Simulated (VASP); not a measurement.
# KPdO3 (Pm-3m) in VASP: single point with PBEsol

Aim: the single point of KPdO3 with PBEsol.

Program: VASP 6.6.1. These are calculated values, not measurements. Logs are shortened: lines on timing, memory, paths and dates and some standing lists are left out, and cuts for length are marked.

### Step 1. The cell of the first run

The structure is cubic, space group Pm-3m (No. 221). The conventional cell has a = 4.070 Å, b = 4.070 Å, c = 4.070 Å, α = 90.00°, β = 90.00°, γ = 90.00°. K (site symmetry m-3m) has 12 O at 2.88 Å and 8 Pd at 3.52 Å within 3.8 Å. Pd (site symmetry m-3m) has 6 O at 2.04 Å within 2.7 Å. O (site symmetry 4/mmm) has 2 Pd at 2.04 Å within 2.7 Å.

### Step 2. Single point, PBEsol

Contents of INCAR:

```
ALGO     = Normal         # electronic algorithm
EDIFF    = 1E-6           # SCF threshold, eV
ENCUT    = 520            # plane-wave cutoff, eV
GGA      = PS             # functional
ISIF     = 2              # what is computed and relaxed
ISMEAR   = -1             # smearing method
LASPH    = T              # aspherical terms in the spheres
LCHARG   = F              # write CHGCAR
LREAL    = F              # projectors in reciprocal space
LWAVE    = F              # write WAVECAR
NBANDS   = 26             # bands
NELM     = 80             # most SCF steps
PREC     = Accurate       # precision mode
SIGMA    = 0.15           # smearing width, eV
```

Contents of KPOINTS:

```
k-points
0
Gamma
  5 5 5
```

Contents of POSCAR:

```
KPdO3
1.0
    4.0701000000      0.0000000000      0.0000000000
    0.0000000000      4.0701000000      0.0000000000
    0.0000000000      0.0000000000      4.0701000000
K Pd O
1 1 3
Direct
    0.0000000000      0.0000000000      0.0000000000
    0.5000000000      0.5000000000      0.5000000000
    0.5000000000      0.5000000000      0.0000000000
    0.5000000000      0.0000000000      0.5000000000
    0.0000000000      0.5000000000      0.5000000000
```

Potentials or basis: VASP PAW PBE potentials, release 64 (K_sv, Pd, O).

Launch:

```sh
$ cat potpaw_PBE.64/K_sv/POTCAR potpaw_PBE.64/Pd/POTCAR potpaw_PBE.64/O/POTCAR > POTCAR
$ mpirun -np 1 vasp_std > vasp.out
```

OUTCAR:

```text
EDIFF = 1E-6
   ENCUT = 520
   GGA = PS
   ISIF = 2
   ISMEAR = -1
   LASPH = T
   LREAL = F
   NELM = 80
   PREC = Accurate

 ion  position               nearest neighbor table
   1  0.000  0.000  0.000-   3 2.88   4 2.88   5 2.88   4 2.88   5 2.88   3 2.88   5 2.88   5 2.88
                             3 2.88   4 2.88   4 2.88   3 2.88   2 3.52   2 3.52   2 3.52   2 3.52
   2  0.500  0.500  0.500-   3 2.04   4 2.04   5 2.04   3 2.04   4 2.04   5 2.04   1 3.52   1 3.52
                             1 3.52   1 3.52   1 3.52   1 3.52   1 3.52   1 3.52
   3  0.500  0.500  0.000-   2 2.04   2 2.04   1 2.88   1 2.88   1 2.88   1 2.88
   4  0.500  0.000  0.500-   2 2.04   2 2.04   1 2.88   1 2.88   1 2.88   1 2.88
   5  0.000  0.500  0.500-   2 2.04   2 2.04   1 2.88   1 2.88   1 2.88   1 2.88

  LATTYP: Found a simple cubic cell.
 ALAT       =     4.0701000000

  Lattice vectors:

 A1 = (   4.0701000000,   0.0000000000,   0.0000000000)
 A2 = (   0.0000000000,   4.0701000000,   0.0000000000)
 A3 = (   0.0000000000,   0.0000000000,   4.0701000000)

Analysis of symmetry for initial positions (statically):
=====================================================================
 Subroutine PRICEL returns:
 Original cell was already a primitive cell.

 Routine SETGRP: Setting up the symmetry group for a
 simple cubic supercell.

 Subroutine GETGRP returns: Found 48 space group operations
 (whereof 48 operations were pure point group operations)
 out of a pool of 48 trial point group operations.

The static configuration has the point symmetry O_h .

Analysis of symmetry for dynamics (positions and initial velocities):
=====================================================================
 Subroutine PRICEL returns:
 Original cell was already a primitive cell.

 Routine SETGRP: Setting up the symmetry group for a
 simple cubic supercell.

 Subroutine GETGRP returns: Found 48 space group operations
 (whereof 48 operations were pure point group operations)
 out of a pool of 48 trial point group operations.

The dynamic configuration has the point symmetry O_h .

 Subroutine INISYM returns: Found 48 space group operations
 (whereof 48 operations are pure point group operations),
 and found     1 'primitive' translations

----------------------------------------------------------------------------------------

                                     Primitive cell

  volume of cell :      67.4241

  direct lattice vectors                    reciprocal lattice vectors
     4.070100000  0.000000000  0.000000000     0.245694209  0.000000000  0.000000000
     0.000000000  4.070100000  0.000000000     0.000000000  0.245694209  0.000000000
     0.000000000  0.000000000  4.070100000     0.000000000  0.000000000  0.245694209

  length of vectors
     4.070100000  4.070100000  4.070100000     0.245694209  0.245694209  0.245694209

  position of ions in fractional coordinates (direct lattice)
     0.000000000  0.000000000  0.000000000
     0.500000000  0.500000000  0.500000000
     0.500000000  0.500000000  0.000000000
     0.500000000  0.000000000  0.500000000
     0.000000000  0.500000000  0.500000000

  ion indices of the primitive-cell ions
   primitive index   ion index
                 1           1
                 2           2
                 3           3
                 4           4
                 5           5

----------------------------------------------------------------------------------------

 KPOINTS: k-points

Automatic generation of k-mesh.
 Grid dimensions read from file:
 generate k-points for:    5    5    5

 Generating k-lattice:

  Cartesian coordinates                     Fractional coordinates (reciprocal lattice)
     0.049138842  0.000000000  0.000000000     0.200000000  0.000000000  0.000000000
     0.000000000  0.049138842  0.000000000     0.000000000  0.200000000  0.000000000
     0.000000000  0.000000000  0.049138842     0.000000000  0.000000000  0.200000000

  Length of vectors
     0.049138842  0.049138842  0.049138842

  Shift w.r.t. Gamma in fractional coordinates (k-lattice)
     0.000000000  0.000000000  0.000000000

 Subroutine IBZKPT returns following result:
 ===========================================

 Found     10 irreducible k-points:

 Following reciprocal coordinates:
            Coordinates               Weight
  0.000000  0.000000  0.000000      1.000000
  0.200000  0.000000  0.000000      6.000000
  0.400000  0.000000  0.000000      6.000000
  0.200000  0.200000  0.000000     12.000000
  0.400000  0.200000  0.000000     24.000000
  0.400000  0.400000  0.000000     12.000000
  0.200000  0.200000  0.200000      8.000000
  0.400000  0.200000  0.200000     24.000000
  0.400000  0.400000  0.200000     24.000000
  0.400000  0.400000  0.400000      8.000000
   k-points           NKPTS =     10   k-points in BZ     NKDIM =     10   number of bands    NBANDS=     26
   number of dos      NEDOS =    301   number of ions     NIONS =      5
   total plane-waves  NPLWV =  27000
   dimension x,y,z NGX =    30 NGY =   30 NGZ =   30
   dimension x,y,z NGXF=    60 NGYF=   60 NGZF=   60
   ions per type =               1   1   3
   NGX,Y,Z   is equivalent  to a cutoff of  12.25, 12.25, 12.25 a.u.
   NGXF,Y,Z  is equivalent  to a cutoff of  24.51, 24.51, 24.51 a.u.
 SYSTEM =  unknown system
   PREC   = accura    normal or accurate (medium, high low for compatibility)
   ISTART =      0    job   : 0-new  1-cont  2-samecut
   ICHARG =      2    charge: 1-file 2-atom 10-const
   ISPIN  =      1    spin polarized calculation?
   LNONCOLLINEAR =      F non collinear calculations
   LSORBIT =      F    spin-orbit coupling
   LASPH  =      T    aspherical Exc in radial PAW
   ENCUT  =  520.0 eV  38.22 Ry    6.18 a.u.   7.57  7.57  7.57*2*pi/ulx,y,z
   NELM   =     80;   NELMIN=  2; NELMDL= -5     # of ELM steps
   EDIFF  = 0.1E-05   stopping-criterion for ELM
   LREAL  =      F    real-space projection
   EDIFFG = 0.1E-04   stopping-criterion for IOM
   NSW    =      0    number of steps for IOM
   IBRION =     -1    ionic relax: 0-MD 1-quasi-New 2-CG
   NFREE  =      0    steps in history (QN), initial steepest desc. (CG)
   ISIF   =      2    stress and relaxation
   ISYM   =      2    0-nonsym 1-usesym 2-fastsym
   POTIM  = 0.5000    time-step for ionic-motion
   TEBEG  =    0.0;   TEEND  =   0.0 temperature during run
   PSTRESS=    0.0 pullay stress
   NELECT =      37.0000    total number of electrons
   NUPDOWN=      -1.0000    fix difference up-down
   EMIN   =  10.00;   EMAX   =-10.00  energy-range for DOS
   EFERMI =   0.00;   METHOD = LEGACY
   ISMEAR =    -1;   SIGMA  =   0.15  broadening in eV -4-tet -1-fermi 0-gaus
   EFERMI_NEDOS =   21; number of points for ismear=-14 and -15
   IALGO  =     38    algorithm
   IMIX   =      4    mixing-type and parameters
     AMIX     =   0.40;   BMIX     =  1.00
     AMIX_MAG =   1.60;   BMIX_MAG =  1.00
  volume/ion in A,a.u.               =      13.48        91.00
  Fermi-wavevector in a.u.,A,eV,Ry     =   1.340305  2.532809 24.441746  1.796418
  Thomas-Fermi vector in A             =   2.468628
   LORBIT       =      0    0 simple, 1 ext, 2 COOP (PROOUT), +10 PAW based schemes
   GGA     = PS    functional components
   LHFCALC =     F    Hartree Fock is set to
   AEXX    =    0.0000 exact exchange contribution
   IVDW    =     0    specifies the selected vdW correction
   LEPSILON=     F    determine dielectric tensor
   LRPA    =     F    only Hartree local field effects (RPA)
 non-spin polarized calculation
  energy-cutoff  :      520.00
  volume of cell :       67.42
 maximum number of plane-waves:      1839
 NGX is ok and might be reduce to    30
   NGX = 15   NGY = 15   NGZ = 15

 number of electron      36.9999985 magnetization

 Free energy of the ion-electron system (eV)
  ---------------------------------------------------
  ext. energy  EPLUGINS =         0.00000000
  ---------------------------------------------------
  free energy    TOTEN  =       -25.24472308 eV

  energy without entropy =      -24.72291995  energy(sigma->0) =      -24.98382151

 E-fermi :   1.7488     XC(G=0): -10.7081

 val. band max:        1.7321250422   @ k =   0.4000   0.4000   0.2000
 cond. band min:       1.7490315054   @ k =   0.4000   0.2000   0.2000
 fundamental gap:      0.0169064632
 Fermi energy:         1.7487913183

 k-point     1 :       0.0000    0.0000    0.0000
  band No.  band energies     occupation
      1     -25.2100      2.00000
      2     -15.6034      2.00000
      3     -14.7897      2.00000
      4     -14.7897      2.00000
      5      -8.8054      2.00000
      6      -8.8054      2.00000
[... 18 lines left out ...]
     25      12.5478      0.00000
     26      12.5481      0.00000

 k-point     2 :       0.2000    0.0000    0.0000
  band No.  band energies     occupation
      1     -25.2039      2.00000
      2     -15.5293      2.00000
      3     -14.7835      2.00000
      4     -14.7545      2.00000
      5      -8.7914      2.00000
      6      -8.7914      2.00000
[... 18 lines left out ...]
     25      12.5495      0.00000
     26      12.7076      0.00000

 k-point     3 :       0.4000    0.0000    0.0000
  band No.  band energies     occupation
      1     -25.1938      2.00000
      2     -15.4419      2.00000
      3     -14.7736      2.00000
      4     -14.6464      2.00000
      5      -8.7687      2.00000
      6      -8.7687      2.00000
[... 166 lines left out ...]
 k-point     9 :       0.4000    0.4000    0.2000
  band No.  band energies     occupation
      1     -25.1767      2.00000
      2     -14.9793      2.00000
      3     -14.6548      2.00000
      4     -14.6521      2.00000
      5      -8.8719      2.00000
      6      -8.8701      2.00000
[... 18 lines left out ...]
     25      12.5146      0.00000
     26      13.5424      0.00000

 k-point    10 :       0.4000    0.4000    0.4000
  band No.  band energies     occupation
      1     -25.1699      2.00000
      2     -14.7260      2.00000
      3     -14.6191      2.00000
      4     -14.6191      2.00000
      5      -8.9637      2.00000
      6      -8.9637      2.00000
[... 18 lines left out ...]
     25      12.9864      0.00000
     26      13.5710      0.00000

------------------------ aborting loop because EDIFF is reached ----------------------------------------

  FORCE on cell =-STRESS in cart. coord.  units (eV):
  Direction    XX          YY          ZZ          XY          YZ          ZX
  --------------------------------------------------------------------------------------
  -------------------------------------------------------------------------------------
  Total       -3.1246978     -3.1246978     -3.1246978     -0.0000000     -0.0000000     -0.0000000
  in kB      -74.2511798    -74.2511798    -74.2511798     -0.0000000     -0.0000000     -0.0000000
  external PRESSURE =     -74.2511798 kB  Pullay stress =       0.0000000 kB

 VOLUME and BASIS-vectors are now :
 -----------------------------------------------------------------------------
  energy-cutoff  :      520.00
  volume of cell :       67.42
      direct lattice vectors                 reciprocal lattice vectors
     4.070100000  0.000000000  0.000000000     0.245694209  0.000000000  0.000000000
     0.000000000  4.070100000  0.000000000     0.000000000  0.245694209  0.000000000
     0.000000000  0.000000000  4.070100000     0.000000000  0.000000000  0.245694209

 POSITION                                       TOTAL-FORCE (eV/Angst)
 -----------------------------------------------------------------------------------
      0.00000      0.00000      0.00000         0.000000      0.000000      0.000000
      2.03505      2.03505      2.03505         0.000000      0.000000      0.000000
      2.03505      2.03505      0.00000         0.000000      0.000000      0.000000
      2.03505      0.00000      2.03505         0.000000      0.000000      0.000000
      0.00000      2.03505      2.03505         0.000000      0.000000      0.000000
 -----------------------------------------------------------------------------------
    total drift:                                0.000000      0.000000     -0.000000

  FREE ENERGIE OF THE ION-ELECTRON SYSTEM (eV)
  ---------------------------------------------------
  free  energy   TOTEN  =       -25.2447230812 eV

  energy  without entropy=      -24.7229199484  energy(sigma->0) =      -24.98382151
```

Wall time 12 s (1 thread of AMD EPYC 9R45 (Zen 5), shared host); peak memory 0.14 GiB.

Results:

| Quantity | Value |
| --- | --- |
| Free energy | -25.2447 eV |
| Pressure | -7.4 GPa |

Caveat: the PAW data sets were made with another functional, which shifts forces and pressure a little; an odd number of electrons without spin polarisation forces a metal; a magnetic or distorted state may lie lower.
